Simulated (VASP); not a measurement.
# SnAs (P1) in VASP: further runs

The runs below take SnAs through single point, with PBEsol.

Program: VASP 6.6.1. These are calculated values, not measurements. Logs are shortened: lines on timing, memory, paths and dates and some standing lists are left out, and cuts for length are marked.

## Step 1: Starting point

The typed cell holds 2 atoms: a = 3.972 Å, b = 3.999 Å, c = 3.985 Å, α = 59.34°, β = 60.59°, γ = 59.99°.

## Step 2: Single point, PBEsol

File INCAR:

```
ALGO = Normal
EDIFF = 1E-6
ENCUT = 520
GGA = PS
ISIF = 2
ISMEAR = -1
LASPH = True
LCHARG = False
LREAL = False
LWAVE = False
NBANDS = 16
NELM = 80
PREC = Accurate
SIGMA = 0.1
```

File KPOINTS:

```
k-points
0
Gamma
  5 5 5
```

File POSCAR:

```
SnAs
1.0
   -0.0051500000      2.7933700000      2.8238500000
    2.8434400000      0.0074300000      2.8112700000
    2.8490400000      2.7863900000      0.0018300000
Sn As
1 1
Direct
    0.9559400000      0.0096200000      0.0474500000
    0.5176500000      0.5487800000      0.4395200000
```

Potentials or basis: VASP PAW PBE potentials, release 64 (Sn_d, As).

On the command line:

```sh
cat potpaw_PBE.64/Sn_d/POTCAR potpaw_PBE.64/As/POTCAR > POTCAR
mpirun -np 1 vasp_std > vasp.out
```

OUTCAR:

```text
EDIFF = 1E-6
   ENCUT = 520
   GGA = PS
   ISIF = 2
   ISMEAR = -1
   LASPH = True
   LREAL = False
   NELM = 80
   PREC = Accurate

 ion  position               nearest neighbor table
   1  0.956  0.010  0.047-   2 2.54   2 2.67   2 2.68   2 2.93   2 3.06   2 3.11
   2  0.518  0.549  0.440-   1 2.54   1 2.67   1 2.68   1 2.93   1 3.06   1 3.11

  LATTYP: Found a triclinic cell.
 ALAT       =     3.9985553956
 B/A-ratio  =     1.4088384754
 C/A-ratio  =     0.9966342923
 COS(alpha) =     0.0008834841
 COS(beta)  =     0.5100162578
 COS(gamma) =     0.7017155715

  Lattice vectors:

 A1 = (  -2.8434400000,  -0.0074300000,  -2.8112700000)
 A2 = (   0.0107500000,  -0.0144100000,  -5.6332900000)
 A3 = (  -2.8490400000,  -2.7863900000,  -0.0018300000)

Analysis of symmetry for initial positions (statically):
=====================================================================
 Subroutine PRICEL returns:
 Original cell was already a primitive cell.

 Routine SETGRP: Setting up the symmetry group for a
 triclinic supercell.

 Subroutine GETGRP returns: Found  1 space group operations
 (whereof  1 operations were pure point group operations)
 out of a pool of  2 trial point group operations.

The static configuration has the point symmetry C_1 .

Analysis of symmetry for dynamics (positions and initial velocities):
=====================================================================
 Subroutine PRICEL returns:
 Original cell was already a primitive cell.

 Routine SETGRP: Setting up the symmetry group for a
 triclinic supercell.

 Subroutine GETGRP returns: Found  1 space group operations
 (whereof  1 operations were pure point group operations)
 out of a pool of  2 trial point group operations.

The dynamic configuration has the point symmetry C_1 .

 Subroutine INISYM returns: Found  1 space group operations
 (whereof  1 operations are pure point group operations),
 and found     1 'primitive' translations

----------------------------------------------------------------------------------------

                                     Primitive cell

  volume of cell :      44.7125

  direct lattice vectors                    reciprocal lattice vectors
    -0.005150000  2.793370000  2.823850000    -0.175192277  0.179015285  0.176723917
     2.843440000  0.007430000  2.811270000     0.175862214 -0.179933459  0.178312027
     2.849040000  2.786390000  0.001830000     0.175162197  0.179903380 -0.177642091

  length of vectors
     3.972036166  3.998555396  3.985097427     0.306545509  0.308380847  0.307577200

  position of ions in fractional coordinates (direct lattice)
     0.955940000  0.009620000  0.047450000
     0.517650000  0.548780000  0.439520000

  ion indices of the primitive-cell ions
   primitive index   ion index
                 1           1
                 2           2

----------------------------------------------------------------------------------------

 KPOINTS: k-points

Automatic generation of k-mesh.
 Grid dimensions read from file:
 generate k-points for:    5    5    5

 Generating k-lattice:

  Cartesian coordinates                     Fractional coordinates (reciprocal lattice)
    -0.035038455  0.035803057  0.035344783     0.200000000 -0.000000000 -0.000000000
     0.035172443 -0.035986692  0.035662405     0.000000000  0.200000000  0.000000000
     0.035032439  0.035980676 -0.035528418     0.000000000  0.000000000  0.200000000

  Length of vectors
     0.061309102  0.061676169  0.061515440

  Shift w.r.t. Gamma in fractional coordinates (k-lattice)
     0.000000000  0.000000000  0.000000000

 Subroutine IBZKPT returns following result:
 ===========================================

 Found     63 irreducible k-points:

 Following reciprocal coordinates:
            Coordinates               Weight
  0.000000  0.000000  0.000000      1.000000
  0.200000  0.000000 -0.000000      2.000000
  0.400000 -0.000000 -0.000000      2.000000
  0.000000  0.200000 -0.000000      2.000000
  0.200000  0.200000 -0.000000      2.000000
  0.400000  0.200000 -0.000000      2.000000
[... 16 lines left out ...]
 -0.200000  0.200000  0.200000      2.000000
  0.000000  0.400000  0.200000      2.000000
 [... further k-points ...]
   k-points           NKPTS =     63   k-points in BZ     NKDIM =     63   number of bands    NBANDS=     16
   number of dos      NEDOS =    301   number of ions     NIONS =      2
   total plane-waves  NPLWV =  27000
   dimension x,y,z NGX =    30 NGY =   30 NGZ =   30
   dimension x,y,z NGXF=    60 NGYF=   60 NGZF=   60
   ions per type =               1   1
   NGX,Y,Z   is equivalent  to a cutoff of  12.56, 12.47, 12.52 a.u.
   NGXF,Y,Z  is equivalent  to a cutoff of  25.11, 24.95, 25.03 a.u.
 SYSTEM =  unknown system
   PREC   = accura    normal or accurate (medium, high low for compatibility)
   ISTART =      0    job   : 0-new  1-cont  2-samecut
   ICHARG =      2    charge: 1-file 2-atom 10-const
   ISPIN  =      1    spin polarized calculation?
   LNONCOLLINEAR =      F non collinear calculations
   LSORBIT =      F    spin-orbit coupling
   LASPH  =      T    aspherical Exc in radial PAW
   ENCUT  =  520.0 eV  38.22 Ry    6.18 a.u.   7.39  7.43  7.41*2*pi/ulx,y,z
   NELM   =     80;   NELMIN=  2; NELMDL= -5     # of ELM steps
   EDIFF  = 0.1E-05   stopping-criterion for ELM
   LREAL  =      F    real-space projection
   EDIFFG = 0.1E-04   stopping-criterion for IOM
   NSW    =      0    number of steps for IOM
   IBRION =     -1    ionic relax: 0-MD 1-quasi-New 2-CG
   NFREE  =      0    steps in history (QN), initial steepest desc. (CG)
   ISIF   =      2    stress and relaxation
   ISYM   =      2    0-nonsym 1-usesym 2-fastsym
   POTIM  = 0.5000    time-step for ionic-motion
   TEBEG  =    0.0;   TEEND  =   0.0 temperature during run
   PSTRESS=    0.0 pullay stress
   NELECT =      19.0000    total number of electrons
   NUPDOWN=      -1.0000    fix difference up-down
   EMIN   =  10.00;   EMAX   =-10.00  energy-range for DOS
   EFERMI =   0.00;   METHOD = LEGACY
   ISMEAR =    -1;   SIGMA  =   0.10  broadening in eV -4-tet -1-fermi 0-gaus
   EFERMI_NEDOS =   21; number of points for ismear=-14 and -15
   IALGO  =     38    algorithm
   IMIX   =      4    mixing-type and parameters
     AMIX     =   0.40;   BMIX     =  1.00
     AMIX_MAG =   1.60;   BMIX_MAG =  1.00
  volume/ion in A,a.u.               =      22.36       150.87
  Fermi-wavevector in a.u.,A,eV,Ry     =   1.230788  2.325851 20.610624  1.514838
  Thomas-Fermi vector in A             =   2.365623
   LORBIT       =      0    0 simple, 1 ext, 2 COOP (PROOUT), +10 PAW based schemes
   GGA     = PS    functional components
   LHFCALC =     F    Hartree Fock is set to
   AEXX    =    0.0000 exact exchange contribution
   IVDW    =     0    specifies the selected vdW correction
   LEPSILON=     F    determine dielectric tensor
   LRPA    =     F    only Hartree local field effects (RPA)
 non-spin polarized calculation
  energy-cutoff  :      520.00
  volume of cell :       44.71
 maximum number of plane-waves:      1235
 NGX is ok and might be reduce to    30
   NGX = 15   NGY = 15   NGZ = 15

 number of electron      19.0000001 magnetization

 Free energy of the ion-electron system (eV)
  ---------------------------------------------------
  ext. energy  EPLUGINS =         0.00000000
  ---------------------------------------------------
  free energy    TOTEN  =        -9.30976634 eV

  energy without entropy =       -9.28577962  energy(sigma->0) =       -9.29777298

 E-fermi :   7.3041     XC(G=0): -10.6574

 val. band max:        7.2768403017   @ k =  -0.2000  -0.2000   0.4000
 cond. band min:       7.4876790440   @ k =  -0.4000   0.2000   0.4000
 fundamental gap:      0.2108387424
 Fermi energy:         7.3040916982

 k-point     1 :       0.0000    0.0000    0.0000
  band No.  band energies     occupation
      1     -14.0245      2.00000
      2     -14.0091      2.00000
      3     -14.0009      2.00000
      4     -13.9871      2.00000
      5     -13.9854      2.00000
      6      -6.2280      2.00000
[... 8 lines left out ...]
     15      14.5047      0.00000
     16      14.9308      0.00000

 k-point     2 :       0.2000    0.0000   -0.0000
  band No.  band energies     occupation
      1     -14.0303      2.00000
      2     -14.0162      2.00000
      3     -13.9923      2.00000
      4     -13.9837      2.00000
      5     -13.9771      2.00000
      6      -5.7349      2.00000
[... 8 lines left out ...]
     15      14.4556      0.00000
     16      14.8307      0.00000

 k-point     3 :       0.4000   -0.0000   -0.0000
  band No.  band energies     occupation
      1     -14.0416      2.00000
      2     -14.0269      2.00000
      3     -13.9867      2.00000
      4     -13.9721      2.00000
      5     -13.9605      2.00000
      6      -4.4630      2.00000
[... 8 lines left out ...]
     15      17.1437      0.00000
     16      17.2398      0.00000

 k-point     4 :       0.0000    0.2000   -0.0000
  band No.  band energies     occupation
      1     -14.0312      2.00000
      2     -14.0152      2.00000
      3     -13.9909      2.00000
      4     -13.9849      2.00000
      5     -13.9770      2.00000
      6      -5.7236      2.00000
[... 8 lines left out ...]
     15      14.4536      0.00000
     16      14.8228      0.00000
[... 324 lines left out ...]
 k-point    22 :      -0.4000    0.2000    0.2000
  band No.  band energies     occupation
      1     -14.0480      2.00000
      2     -14.0262      2.00000
      3     -13.9813      2.00000
      4     -13.9691      2.00000
      5     -13.9616      2.00000
      6      -3.7705      2.00000
[... 8 lines left out ...]
     15      16.9150      0.00000
     16      17.2818      0.00000

 k-point    23 :      -0.2000    0.2000    0.2000
  band No.  band energies     occupation
      1     -14.0481      2.00000
      2     -14.0185      2.00000
      3     -13.9947      2.00000
      4     -13.9667      2.00000
      5     -13.9628      2.00000
      6      -4.5716      2.00000
[... 8 lines left out ...]
     15      18.0001      0.00000
     16      18.5172      0.00000

 k-point    24 :       0.0000    0.4000    0.2000
  band No.  band energies     occupation
      1     -14.0512      2.00000
      2     -14.0160      2.00000
      3     -13.9940      2.00000
      4     -13.9715      2.00000
      5     -13.9576      2.00000
      6      -4.5225      2.00000
[... 8 lines left out ...]
     15      17.7983      0.00000
     16      18.1704      0.00000

 [... further k-points ...]
[... 5 lines left out ...]
  --------------------------------------------------------------------------------------
  -------------------------------------------------------------------------------------
  Total        1.0029870      1.3118269      3.2690748      0.0127137      0.0219513      0.1265399
  in kB       35.9399239     47.0065480    117.1403953      0.4555669      0.7865799      4.5342888
  external PRESSURE =      66.6956224 kB  Pullay stress =       0.0000000 kB

 VOLUME and BASIS-vectors are now :
 -----------------------------------------------------------------------------
  energy-cutoff  :      520.00
  volume of cell :       44.71
      direct lattice vectors                 reciprocal lattice vectors
    -0.005150000  2.793370000  2.823850000    -0.175192277  0.179015285  0.176723917
     2.843440000  0.007430000  2.811270000     0.175862214 -0.179933459  0.178312027
     2.849040000  2.786390000  0.001830000     0.175162197  0.179903380 -0.177642091

 POSITION                                       TOTAL-FORCE (eV/Angst)
 -----------------------------------------------------------------------------------
      0.15762      2.80258      2.72656        -0.404972     -0.409992      1.160996
      2.80997      2.67474      3.00534         0.404972      0.409992     -1.160996
 -----------------------------------------------------------------------------------
    total drift:                                0.000202     -0.000095      0.000302

  FREE ENERGIE OF THE ION-ELECTRON SYSTEM (eV)
  ---------------------------------------------------
  free  energy   TOTEN  =        -9.3097663401 eV

  energy  without entropy=       -9.2857796169  energy(sigma->0) =       -9.29777298
```

Run time: 22 s. Hardware: 1 thread of Intel Xeon 6975P-C (Granite Rapids), shared host; peak memory 0.19 GiB.

Results:

| Property | Result |
| --- | --- |
| Free energy | -9.3098 eV |
| Pressure | 6.7 GPa |
| Largest force | 1.296 eV/Å |
| Band gap on the k mesh | none (metal or under the smearing width) |

Forces in eV/Å, atoms in the order of the input:
```
Sn  -0.405 -0.410  1.161
As   0.405  0.410 -1.161
```

Caveat: the k mesh is coarse (spacing up to 0.39 Å⁻¹), so the values aren't converged; the PAW data sets were made with another functional, which shifts forces and pressure a little.

## Step 3: Single point, PBEsol

File INCAR:

```
SYSTEM = SnAs
PREC = Accurate
ENCUT = 520
EDIFF = 1E-6
ISMEAR = -1
SIGMA = 0.1
LREAL = .False.
LASPH = .True.
NELM = 100
ALGO = Normal
ISIF = 2
LWAVE = .False.
LCHARG = .True.
GGA = PS
LELF = .True.
LVHAR = .True.
NBANDS = 16
```

File KPOINTS:

```
regular mesh
0
Gamma
  5 5 5
  0 0 0
```

POSCAR is that of step 2.

Potentials or basis: VASP PAW PBE potentials, release 64 (Sn_d, As).

On the command line:

```sh
cat potpaw_PBE.64/Sn_d/POTCAR potpaw_PBE.64/As/POTCAR > POTCAR
mpirun -np 1 vasp_std > vasp.out
```

OUTCAR:

```text
SYSTEM = SnAs
   PREC = Accurate
   ENCUT = 520
   EDIFF = 1E-6
   ISMEAR = -1
   LREAL = .False.
   LASPH = .True.
   NELM = 100
   ISIF = 2
   GGA = PS

 ion  position               nearest neighbor table
   1  0.956  0.010  0.047-   2 2.54   2 2.67   2 2.68   2 2.93   2 3.06   2 3.11
   2  0.518  0.549  0.440-   1 2.54   1 2.67   1 2.68   1 2.93   1 3.06   1 3.11

  LATTYP: Found a triclinic cell.
 ALAT       =     3.9985553956
 B/A-ratio  =     1.4088384754
 C/A-ratio  =     0.9966342923
[... 199 lines left out ...]
      6      -6.2280      2.00000
[... 433 lines left out ...]
      3     -13.9940      2.00000
      4     -13.9715      2.00000
      5     -13.9576      2.00000
      6      -4.5225      2.00000
[... 8 lines left out ...]
     15      17.7983      0.00000
     16      18.1704      0.00000

 [... further k-points ...]
[... 5 lines left out ...]
  --------------------------------------------------------------------------------------
  -------------------------------------------------------------------------------------
  Total        1.0029870      1.3118269      3.2690748      0.0127137      0.0219513      0.1265399
  in kB       35.9399239     47.0065480    117.1403953      0.4555669      0.7865799      4.5342888
  external PRESSURE =      66.6956224 kB  Pullay stress =       0.0000000 kB

 VOLUME and BASIS-vectors are now :
 -----------------------------------------------------------------------------
  energy-cutoff  :      520.00
  volume of cell :       44.71
      direct lattice vectors                 reciprocal lattice vectors
    -0.005150000  2.793370000  2.823850000    -0.175192277  0.179015285  0.176723917
     2.843440000  0.007430000  2.811270000     0.175862214 -0.179933459  0.178312027
     2.849040000  2.786390000  0.001830000     0.175162197  0.179903380 -0.177642091

 POSITION                                       TOTAL-FORCE (eV/Angst)
 -----------------------------------------------------------------------------------
      0.15762      2.80258      2.72656        -0.404972     -0.409992      1.160996
      2.80997      2.67474      3.00534         0.404972      0.409992     -1.160996
 -----------------------------------------------------------------------------------
    total drift:                                0.000202     -0.000095      0.000302

  FREE ENERGIE OF THE ION-ELECTRON SYSTEM (eV)
  ---------------------------------------------------
  free  energy   TOTEN  =        -9.3097663401 eV

  energy  without entropy=       -9.2857796169  energy(sigma->0) =       -9.29777298
```

OSZICAR:

```text
N       E                     dE             d eps       ncg     rms          rms(c)
DAV:   1     0.112490909849E+03    0.11249E+03   -0.88914E+03  2048   0.156E+03
DAV:   2    -0.704978116149E+00   -0.11320E+03   -0.10966E+03  2232   0.361E+02
DAV:   3    -0.924953953795E+01   -0.85446E+01   -0.85080E+01  2592   0.824E+01
DAV:   4    -0.942955791061E+01   -0.18002E+00   -0.17999E+00  2336   0.130E+01
DAV:   5    -0.943562209406E+01   -0.60642E-02   -0.60641E-02  2888   0.224E+00    0.322E+00
DAV:   6    -0.932678057919E+01    0.10884E+00   -0.16397E-01  3112   0.465E+00    0.191E+00
DAV:   7    -0.931131991113E+01    0.15461E-01   -0.51380E-02  2760   0.196E+00    0.543E-01
DAV:   8    -0.930977002331E+01    0.15499E-02   -0.54709E-03  2520   0.771E-01    0.798E-02
DAV:   9    -0.930976963814E+01    0.38517E-06   -0.34780E-04  2632   0.188E-01    0.592E-02
DAV:  10    -0.930976786000E+01    0.17781E-05   -0.28796E-05  2624   0.452E-02    0.273E-02
DAV:  11    -0.930976645102E+01    0.14090E-05   -0.57716E-06  2688   0.294E-02    0.444E-03
DAV:  12    -0.930976634006E+01    0.11096E-06   -0.65932E-07  1168   0.691E-03
   1 F= -.93097663E+01 E0= -.92977730E+01  d E =-.239867E-01
```

stdout:

```text
POSCAR found type information on POSCAR SnAs
 POSCAR found :  2 types and       2 ions
 scaLAPACK will be used
 -----------------------------------------------------------------------------
|                                                                             |
|                                                                             |
|     You enforced a specific xc type in the INCAR file but a different       |
|     I HOPE YOU KNOW WHAT YOU ARE DOING!                                     |
|                                                                             |
 -----------------------------------------------------------------------------

 LDA part: xc-table for (Slater+PW92), standard interpolation
 POSCAR, INCAR and KPOINTS ok, starting setup
 FFT: planning ... GRIDC
 FFT: planning ... GRID_SOFT
 FFT: planning ... GRID
 WAVECAR not read
 entering main loop
```

Wall time 23 s (1 thread of Intel Xeon 6975P-C (Granite Rapids), shared host); peak memory 0.19 GiB.

Results:

```yaml
Free_energy: -9.3098 eV
Pressure: 6.7 GPa
Largest_force: 1.296 eV/Å
Band_gap_on_the_k_mesh: none (metal or under the smearing width)
```

Forces on the atoms (eV/Å):
```
Sn  -0.405 -0.410  1.161
As   0.405  0.410 -1.161
```

Levels at points of the mesh, in eV from the Fermi level:
```csv
k point,band 7,band 8,band 9,band 10,band 11,band 12,band 13,band 14
"(0.00, 0.00, 0.00)",-2.06,-1.25,-1.00,-0.66,4.42,4.85,5.59,6.51
```

Caveat: the k mesh is coarse (spacing up to 0.39 Å⁻¹), so the values aren't converged; the PAW data sets were made with another functional, which shifts forces and pressure a little.
